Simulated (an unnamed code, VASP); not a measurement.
# H2PdO2 in two plane-wave programs

Wanted: the spread between two codes on one cell, functional and k mesh. Of the first pair: The structure shown is the start of the unnamed-code relaxation below; VASP solves that cell, so the two are compared at the walk's first step.

Main program and level: unnamed code; plane waves, with VASP 6.6.1 beside it; PBE.

### Step 1. Starting point

The cell holds 5 atoms: 1 Pd, 2 O and 2 H. Its edges and angles: a = 3.260 Å, b = 3.260 Å, c = 32.514 Å, α = 90.0°, β = 90.0°, γ = 120.0°. Vacuum lies along c. The height across the vacuum is the one that the program set for its solve, not the one typed.

### Step 2. The unnamed code: relaxation, PBE

The unnamed code runs on its default PAW (the set named soft_2) files.

The two programs are compared at the cell with which this relaxation starts, whose forces are those of its first step.

Input file input.yaml:

```yaml
crystal:
  lattice:
    - [3.25954151, 0.0, 0.0]
    - [-1.62977075, 2.82284575, 0.0]
    - [0.0, 0.0, 20.1794844]
  atoms:
    - { symbol: Pd, position: [0.33333333, 0.66666667, 0.5] }
    - { symbol: O, position: [0.0, 0.0, 0.55122881] }
    - { symbol: O, position: [0.66666667, 0.33333333, 0.44877119] }
    - { symbol: H, position: [0.0, 0.0, 0.60795408] }
    - { symbol: H, position: [0.66666667, 0.33333333, 0.39204592] }
  periodic: [true, true, false]
kpoints:
  mp_grid: { grid: [9, 9, 1] }
scf:
  occupations: { method: fermi_dirac, width: 0.05 }
hamiltonian:
  xc: pbe
  pseudopotentials: { kind: paw }
output:
  forces: true
  stress: true
relax:
  f_tol: 0.02
  max_steps: 50
  cell: {}
```

On the command line:

```console
> dft run input.yaml --threads 4 --pin off --max-ram 8192MiB --backend cpu --events-out ev --progress --plain --runs-dir out
```

Numbers of over 12 decimals in the logs are rounded to 6 here.

The log of the run:

```text
Warning: crystal.periodic: the lattice vector that does not repeat stood 0.000° off the slab's normal, 20.179 Å along it as the deck builds it. The run solves the slab on a vector along the normal, 32.514 Å long, with every atom where it was (on the deck's vector they left 15.82 Å outside them, and the widest stretch free of ions among them is 1.14 Å). A fractional position that the run reports is one of the run's ce [...]
crystal.periodic: the lattice vector that does not repeat stood 0.000° off the slab's normal, 20.179 Å along it as the deck builds it. The run solves the slab on a vector along the normal, 32.514 Å long, with every atom where it was (on the deck's vector they left 15.82 Å outside them, and the widest stretch free of ions among them is 1.14 Å). A fractional position that the run reports is one of the run's cell, which [...]
Engine: dft, x86_64-unknown-linux-gnu
Pseudopotentials: kind: paw
Pseudopotential: Pd, paw, valence charge 18, recommended cutoff 420 eV (normal), Pd.paw
Pseudopotential: O, paw, valence charge 6, recommended cutoff 420 eV (normal), O.paw
Pseudopotential: H, paw, valence charge 1, recommended cutoff 420 eV (normal), H.paw
Functional definition: PBE
  parameter kappa = 0.804
  parameter beta = 0.066725
  exchange = pbe_x(kappa = kappa, mu = beta*pi^2/3)
  correlation = pbe_c(beta = beta)
Crystal: 5 atoms, lattice volume = 299.166 Å³
Basis set: ecut = 420 eV, 5941 PW (Γ), exchange–correlation on 48×48×450 points (8 copies of the dense FFT grid, shifted against one another)
Bands: 21, of which v1, the nominal top of the filled ones, is band 16 counted from 1 (15 counted from 0)
Symmetry: 12 space group operations
Space group: P-3m1 (ITA 164), of the structure as read, at distance tolerance 6.7e-5 Å
k-points: 12 of 81
Non-local potential: Pd, projectors of the file, l = 0: 2, l = 1: 2, l = 2: 2, l = 3: 1
Non-local potential: O, projectors of the file, l = 0: 2, l = 1: 2, l = 2: 1
Non-local potential: H, projectors of the file, l = 0: 2, l = 1: 1
PAW form: soft (Blöchl's): semilocal exchange-correlation on the pseudo side does not see the compensation charge
PAW one-centre angular grid: Pd, 590 points (default); XC on 64 Gauss nodes
PAW one-centre angular grid: O, 110 points (default); XC on 64 Gauss nodes
PAW one-centre angular grid: H, 110 points (default); XC on 64 Gauss nodes
Initial density: superposition of atomic densities (neutral atoms: chi_scale 0, normalization atom), corrected by the library's trained network
Initial wavefunctions: pseudopotential atomic-orbital guess
Functional: x = pbe(κ = 0.804, μ = 0.219515), c = pbe(β = 0.066725)
[...]
Crystal: 5 atoms, lattice volume = 351.530 Å³
Basis set: ecut = 420 eV, 6823 PW (Γ), exchange–correlation on 48×48×450 points (8 copies of the dense FFT grid, shifted against one another)
iter 1 solved again at ethr=3.28e-5 eV; its pass at ethr=3.10e-3 eV (dr2=1.05e-2 eV) is discarded
SCF iter   1: F=—  HF=-8136.920961 eV  |F-HF|=—  |Δ(HF+E_count)|=         —  Δρ=2.67e-3  dr2=1.12e-2  ethr=3.28e-5  ⟨swp⟩=2.0  Hψ=1406  notcnv=0
preconditioner: auto → LDOS  [metal: Δε(μ)=0.072 eV  Ē_g=10.111 eV  σ=0.050 eV  W_gap=0.35  n_scr=18 (ndim 8)  ℏωp=9.7 eV  f_vac=0.832  D(μ)=2.58/eV (n_scr^D=10)  β→1.0]
SCF iter   2: F=—  HF=-8136.918952 eV  |F-HF|=—  |Δ(HF+E_count)|=   2.01e-3  Δρ=9.50e-4  dr2=3.16e-3  ethr=3.28e-5  ⟨swp⟩=2.8  Hψ=476  notcnv=0
SCF iter   3: F=—  HF=-8136.918468 eV  |F-HF|=—  |Δ(HF+E_count)|=   4.85e-4  Δρ=4.20e-4  dr2=7.32e-4  ethr=9.87e-6  ⟨swp⟩=2.2  Hψ=443  notcnv=0
SCF iter   4: F=—  HF=-8136.918688 eV  |F-HF|=—  |Δ(HF+E_count)|=   2.20e-4  Δρ=2.61e-4  dr2=2.24e-4  ethr=2.29e-6  ⟨swp⟩=2.9  Hψ=478  notcnv=0
SCF iter   5: F=—  HF=-8136.918736 eV  |F-HF|=—  |Δ(HF+E_count)|=   4.82e-5  Δρ=6.93e-5  dr2=1.66e-5  ethr=7.00e-7  ⟨swp⟩=2.2  Hψ=382  notcnv=0
SCF iter   6: F=-8136.918753 eV  HF=-8136.918753 eV  |F-HF|=5.17e-7  |Δ(HF+E_count)|=   1.66e-5  Δρ=7.79e-6  dr2=2.24e-7  ethr=1.56e-9  ⟨swp⟩=5.1  Hψ=1442  notcnv=0
SCF 8 converged in 6 iterations: F = -8136.918753 eV  dr2 = 2.24e-7
relax step   8: F+E_penalty+E_count = -8136.91875308 eV  Δ(F+E_penalty+E_count) = -5.187e-3 eV  max|allowed force component| = 3.451e-2 eV/Å  Δτ_max = 0.0216 Å  P = +0.767 N/m  Ω = 351.530 Å³  energy of the carried Pulay correction = -2.960e-3 eV  fix = [c, alpha, beta]  reactions: c +0.000 N/m  (6 SCF iters, dr2 threshold 5.00e-7 eV, accepted)
[...]
relax step   9: F+E_penalty+E_count = -8136.91813732 eV  Δ(F+E_penalty+E_count) = +6.158e-4 eV  max|allowed force component| = 5.298e-2 eV/Å  Δτ_max = 0.0104 Å  P = -0.092 N/m  Ω = 357.595 Å³  energy of the carried Pulay correction = -7.291e-3 eV  fix = [c, alpha, beta]  reactions: c -0.000 N/m  (6 SCF iters, dr2 threshold 5.00e-7 eV, accepted)
[...]
relax step  10: F+E_penalty+E_count = -8136.91844609 eV  Δ(F+E_penalty+E_count) = -3.088e-4 eV  max|allowed force component| = 3.424e-4 eV/Å  Δτ_max = 0.0024 Å  P = -0.001 N/m  Ω = 357.313 Å³  energy of the carried Pulay correction = -7.077e-3 eV  fix = [c, alpha, beta]  reactions: c -0.000 N/m  (5 SCF iters, dr2 threshold 1.75e-7 eV, accepted)
[...]
relax step  11: F+E_penalty+E_count = -8136.92572009 eV  Δ(F+E_penalty+E_count) = -7.274e-3 eV  max|allowed force component| = 1.573e-3 eV/Å  Δτ_max = 0.0000 Å  P = +0.025 N/m  Ω = 357.313 Å³  fix = [c, alpha, beta]  reactions: c +0.000 N/m  stress off target by 2.54e-2 N/m on what of the cell is left free  SCF on the basis re-selected at this cell (its energy is not comparable with the rows above)  (7 SCF iters)
basis re-selected at this cell: Δ(F+E_penalty+E_count) = -7.274e-3 eV, ΔP = +0.026 N/m vs the last step (what re-selecting the basis moved, of the pressure what is left beyond the Pulay correction that the steps carried, after the strain that the cell walked since its last selection, with what the two solves' SCF thresholds leave and, on support functions, any second-order correction that the steps lacked; it is no m [...]
SCF converged after 7 iterations
Free energy (F): -8136.925720 eV
Harris-Foulkes:  -8136.925720 eV  (|F-HF|=3.23e-9)
Internal energy: -8136.905988 eV  (E = F + TS)
E sigma→0 (E₀):  -8136.915854 eV
Entropy (-TS):   -0.019732 eV (-3.946 meV/atom)
Fermi energy:    -2.504640 eV
--- Per-component energies (eV) ---
  E_band       = -713.020659
  E_kinetic    = 885.064507
  E_local      = -63829.953492  (includes V_loc(G=0)·N_el)
  E_nonlocal   = 319.498147
  E_hartree    = 31365.613318
  E_xc         = -330.164714
  E_vxc        = -417.578668  (∫ρ·V_xc dr)
  E_paw        = -4067.173075  (= ΣΔE_a)
  E_vpaw       = -401.280514  (= ΣTr[D̂ρ^β])
  E_aug_tail   = 0.002529  (compensation charges beyond the density's cutoff)
  E_ewald      = 27520.206793
  E_smearing   = -0.019732  (= −TS)
  E_closure    = -0.000000  (closes the sum)
  Σ components = -8136.925720   (vs F -8136.925720, Δ=0.00e0)
--- Forces (eV/Å), atoms counted from 1 ---
  atom   1  Pd    -0.00000000     0.00000000     0.00000000
  atom   2  O      0.00000000    -0.00000000     0.00157306
  atom   3  O     -0.00000000     0.00000000    -0.00157306
  atom   4  H      0.00000000     0.00000000    -0.00113896
  atom   5  H     -0.00000000    -0.00000000     0.00113896
  max |Σ_I F_I| component: 9.54e-18 eV/Å
--- 2D stress c σ (N/m, compression-positive) ---
        0.025401      -0.000000       0.000000
        0.000000       0.025401      -0.000000
        0.000000      -0.000000       0.000000
  P = ½ c Tr σ = 0.0254 N/m
--- Relaxed structure (9 steps of the walk, 8 accepted, 2 SCFs on fresh bases) ---
  F+E_penalty+E_count = -8136.92572009 eV   max|allowed force component| = 1.573e-3 eV/Å   (the final SCF, on the basis selected at the relaxed cell)
  cell:  # Å, volume = 357.3134 Å³
    - [3.562257, -3.1548456052873707e-9, 0]
    - [-1.781129, 3.085005, 0]
    - [0, 0, 32.513831]
  atoms:
    - { symbol: Pd, position: [0.333333, 0.666667, 0.310322] }
    - { symbol: O, position: [-6.132403208011302e-17, 3.685397723281114e-17, 0.337415] }
    - { symbol: O, position: [0.666667, 0.333333, 0.283228] }
    - { symbol: H, position: [-6.242625914071718e-17, 3.464952310822127e-17, 0.367450] }
    - { symbol: H, position: [0.666667, 0.333333, 0.253193] }
```

Wall time 10 s (4 threads of Intel Xeon Platinum 8488C (Sapphire Rapids), shared host); peak memory 0.7 GiB.

In the SCF lines HF is the Harris–Foulkes energy and dr2 the Hartree energy of the density residual, in eV; the loop may stop once dr2 is under the threshold and the program's other checks hold. Hψ counts applications of the Hamiltonian.

### Step 3. VASP: single point, PBE, start cell, pair 1

The same cell, functional, mesh and smearing now go to VASP, with its own data sets.

Lines of VASP's logs that name or quote its potential files are left out.

Input file INCAR:

```
SYSTEM = H2PdO2
PREC = Accurate
ENCUT = 520
EDIFF = 1E-06
NELM = 120
ISMEAR = -1
SIGMA = 0.05
LREAL = .FALSE.
ALGO = Normal
GGA = PE
NBANDS = 18
LASPH = .TRUE.
LORBIT = 11
LWAVE = .FALSE.
LCHARG = .FALSE.
ISIF = 2
LDIPOL = .TRUE.
IDIPOL = 3
DIPOL = 0.5 0.5 0.31
LVHAR = .TRUE.
GGA_COMPAT = .FALSE.
NELMDL = -8
KPAR = 2
```

Input file POSCAR:

```
H2PdO2
1.0
    3.2595420000      0.0000000000      0.0000000000
   -1.6297710000      2.8228460000      0.0000000000
    0.0000000000      0.0000000000     32.5138310000
Pd O H
1 2 2
Direct
    0.3333332743      0.6666665486      0.3103215367
    0.9999999410      0.9999998819      0.3421163443
    0.6666666076      0.3333332153      0.2785267291
    0.9999999410      0.9999998819      0.3773224847
    0.6666666076      0.3333332153      0.2433205887
```

Input file KPOINTS:

```
Automatic mesh
0
Gamma
9 9 1
0 0 0
```

Potentials, in the order of the species: Pd, O and H (PBE family, release 64).

On the command line:

```console
> mpirun -np 2 vasp_std
```

The log of the run:

```text
[banner, memory and clock lines left out]
running    2 mpi-ranks, on    1 nodes
 distrk:  each k-point on    1 cores,    2 groups
 distr:  one band on    1 cores,    1 groups

 POSCAR found type information on POSCAR PdO H
 POSCAR found :  3 types and       5 ions
 LDA part: xc-table for (Slater+PW92), standard interpolation
 POSCAR, INCAR and KPOINTS ok, starting setup
 FFT: planning ... GRIDC
 FFT: planning ... GRID_SOFT
 FFT: planning ... GRID
 WAVECAR not read
 entering main loop
       N       E                     dE             d eps       ncg     rms          rms(c)
DAV:   1     0.207619007626E+03    0.20762E+03   -0.85765E+03   448   0.965E+02
DAV:   2     0.471932982295E+01   -0.20290E+03   -0.19482E+03   666   0.212E+02
DAV:   3    -0.252438990516E+02   -0.29963E+02   -0.29461E+02   528   0.102E+02
DAV:   4    -0.259482476692E+02   -0.70435E+00   -0.69624E+00   580   0.176E+01
DAV:   5    -0.259569294155E+02   -0.86817E-02   -0.86623E-02   608   0.175E+00
DAV:   6    -0.259570831776E+02   -0.15376E-03   -0.15375E-03   580   0.247E-01
DAV:   7    -0.259570881156E+02   -0.49380E-05   -0.49378E-05   638   0.384E-02
DAV:   8    -0.259570883006E+02   -0.18491E-06   -0.18520E-06   544   0.758E-03    0.178E+01
DAV:   9    -0.236271510869E+02    0.23299E+01   -0.11655E+01   590   0.311E+01    0.113E+01
DAV:  10    -0.233393831167E+02    0.28777E+00   -0.22757E+00   510   0.186E+01    0.612E+00
DAV:  11    -0.232418129267E+02    0.97570E-01   -0.50578E-01   548   0.652E+00    0.129E+00
DAV:  12    -0.232172850345E+02    0.24528E-01   -0.67027E-02   526   0.138E+00    0.319E-01
DAV:  13    -0.232152417962E+02    0.20432E-02   -0.10422E-02   526   0.741E-01    0.228E-01
DAV:  14    -0.232133390780E+02    0.19027E-02   -0.27001E-03   540   0.390E-01    0.716E-02
[...]
DAV:  19    -0.232160309614E+02   -0.20390E-03   -0.51864E-05   494   0.588E-02    0.127E-02
DAV:  20    -0.232161062938E+02   -0.75332E-04   -0.14783E-05   486   0.232E-02    0.397E-03
DAV:  21    -0.232161772774E+02   -0.70984E-04   -0.43642E-06   398   0.678E-03    0.161E-03
DAV:  22    -0.232162153251E+02   -0.38048E-04   -0.23871E-06   400   0.586E-03    0.951E-04
DAV:  23    -0.232162262934E+02   -0.10968E-04   -0.65246E-07   402   0.373E-03    0.102E-03
DAV:  24    -0.232162301335E+02   -0.38401E-05   -0.14690E-07   382   0.169E-03    0.342E-04
DAV:  25    -0.232162324755E+02   -0.23420E-05   -0.13675E-07   376   0.140E-03    0.284E-04
DAV:  26    -0.232162327981E+02   -0.32252E-06   -0.17116E-08   406   0.570E-04
   1 F= -.23216233E+02 E0= -.23206696E+02  d E =-.190733E-01
```

From OUTCAR (step 3):

```text
ion  position               nearest neighbor table
   1  0.333  0.667  0.310-   2 2.15   3 2.15   3 2.15   2 2.15   2 2.15   3 2.15
   2  1.000  1.000  0.342-   4 1.14   1 2.15   1 2.15   1 2.15
   3  0.667  0.333  0.279-   5 1.14   1 2.15   1 2.15   1 2.15
   4  1.000  1.000  0.377-   2 1.14
   5  0.667  0.333  0.243-   3 1.14

  LATTYP: Found a hexagonal cell.
 ALAT       =     3.2595420000
 C/A-ratio  =     9.9749691828

 Subroutine GETGRP returns: Found 12 space group operations
 (whereof  6 operations were pure point group operations)

The static configuration has the point symmetry C_3v.
 The point group associated with its full space group is D_3d.

 Found     12 irreducible k-points:

   k-points           NKPTS =     12   k-points in BZ     NKDIM =     12   number of bands    NBANDS=     18

   dimension x,y,z NGX =    24 NGY =   24 NGZ =  250
   dimension x,y,z NGXF=    48 NGYF=   48 NGZF=  500

   ENCUT  =  520.0 eV  38.22 Ry    6.18 a.u.   6.06  6.06 60.45*2*pi/ulx,y,z

   NELECT =      24.0000    total number of electrons

 k-points in reciprocal lattice and weights: Automatic mesh
   0.00000000  0.00000000  0.00000000       0.012
   0.11111111 -0.00000000  0.00000000       0.074
   0.22222222  0.00000000  0.00000000       0.074
   0.33333333  0.00000000  0.00000000       0.074
   0.44444444  0.00000000  0.00000000       0.074
   0.11111111  0.11111111  0.00000000       0.074
   0.22222222  0.11111111  0.00000000       0.148
   0.33333333  0.11111111  0.00000000       0.148
   0.44444444  0.11111111  0.00000000       0.074
   0.22222222  0.22222222  0.00000000       0.074
   0.33333333  0.22222222  0.00000000       0.148
   0.33333333  0.33333333  0.00000000       0.025

 dipolmoment           0.000000      0.000000     -0.000000 electrons x Angstroem

 average (electrostatic) potential at core
       1 -82.3880       2 -78.7275       3 -78.7275       4 -41.0426       5 -41.0425

 E-fermi :  -1.4071

 k-point     1 :       0.0000    0.0000    0.0000
  band No.  band energies     occupation
    ...
      8      -5.1220      2.00000
      9      -4.0176      2.00000
     10      -4.0176      2.00000
     11      -3.6399      2.00000
     12      -1.3997      0.92660
     13      -0.6924      0.00000
     14      -0.6776      0.00000
     15      -0.6776      0.00000
     16       0.9721      0.00000
     17       1.1341      0.00000
    ...

 k-point     2 :       0.1111   -0.0000    0.0000
  band No.  band energies     occupation
    ...
      7      -5.6728      2.00000
      8      -5.3918      2.00000
      9      -3.8947      2.00000
     10      -3.7588      2.00000
     11      -3.5975      2.00000
     12      -1.2322      0.05879
     13      -1.0383      0.00125
     14      -0.7381      0.00000
     15      -0.2792      0.00000
     16       1.2145      0.00000
    ...

 k-point     3 :       0.2222    0.0000    0.0000
  band No.  band energies     occupation
    ...
      8      -5.7849      2.00000
      9      -3.9179      2.00000
     10      -3.4392      2.00000
     11      -3.4261      2.00000
     12      -1.7627      1.99837
     13      -0.8428      0.00003
     14      -0.3396      0.00000
     15       0.3009      0.00000
     16       1.9245      0.00000
     17       2.0551      0.00000
    ...

  Total        4.0380905      4.0380900     -8.0373442     -0.0000000      0.0000000      0.0000000
  in kB       21.6259262     21.6259235    -43.0438629     -0.0000000      0.0000000      0.0000000
  external PRESSURE =       0.0693289 kB  Pullay stress =       0.0000000 kB

  energy-cutoff  :      520.00
  volume of cell :      299.17
      direct lattice vectors                 reciprocal lattice vectors
     3.259542000  0.000000000  0.000000000     0.306791568  0.177126205  0.000000000
    -1.629771000  2.822846000  0.000000000     0.000000000  0.354252411  0.000000000
     0.000000000  0.000000000 32.513831000     0.000000000  0.000000000  0.030756142

 POSITION                                       TOTAL-FORCE (eV/Angst)
 -----------------------------------------------------------------------------------
      0.00000      1.88190     10.08974        -0.000000     -0.000000     -0.000000
      1.62977      2.82285     11.12351         0.000000     -0.000000      4.174428
      1.62977      0.94095      9.05597         0.000000      0.000000     -4.174428
      1.62977      2.82285     12.26820        -0.000000     -0.000000     -3.807915
      1.62977      0.94095      7.91128        -0.000000     -0.000000      3.807915
 -----------------------------------------------------------------------------------
    total drift:                                0.000000      0.000896     -0.000134

  FREE ENERGIE OF THE ION-ELECTRON SYSTEM (eV)
  ---------------------------------------------------
  free  energy   TOTEN  =       -23.2162327981 eV

  energy  without entropy=      -23.1971595029  energy(sigma->0) =      -23.20669615

 vacuum level on the upper side and lower side of the slab         1.104         1.104

 total charge
# of ion       s       p       d       tot
------------------------------------------
    1        0.361   0.486   8.431   9.279
    2        1.591   3.348   0.000   4.939
    3        1.591   3.348   0.000   4.939
    4        0.483   0.046   0.000   0.529
    5        0.483   0.046   0.000   0.529
--------------------------------------------------
tot          4.508   7.275   8.431  20.214

[... 3 further parts left out ...]
```

(Continued in part 2 of 2.)

[Lines on the potential files, build, host, timing and source positions are cut from VASP's logs without a mark.]

[Logs are printed without paths, hosts, clocks, repeated set-up lines and the standing remarks that a program may print on its own settings, such as how far it seeks lower states.]

[Hosts, paths, dates, database ids (printed as entryN), source tags and the programs' standing remarks are cut or masked in the printed files.]

[VASP runs that did not converge can be left out without a line of their own.]
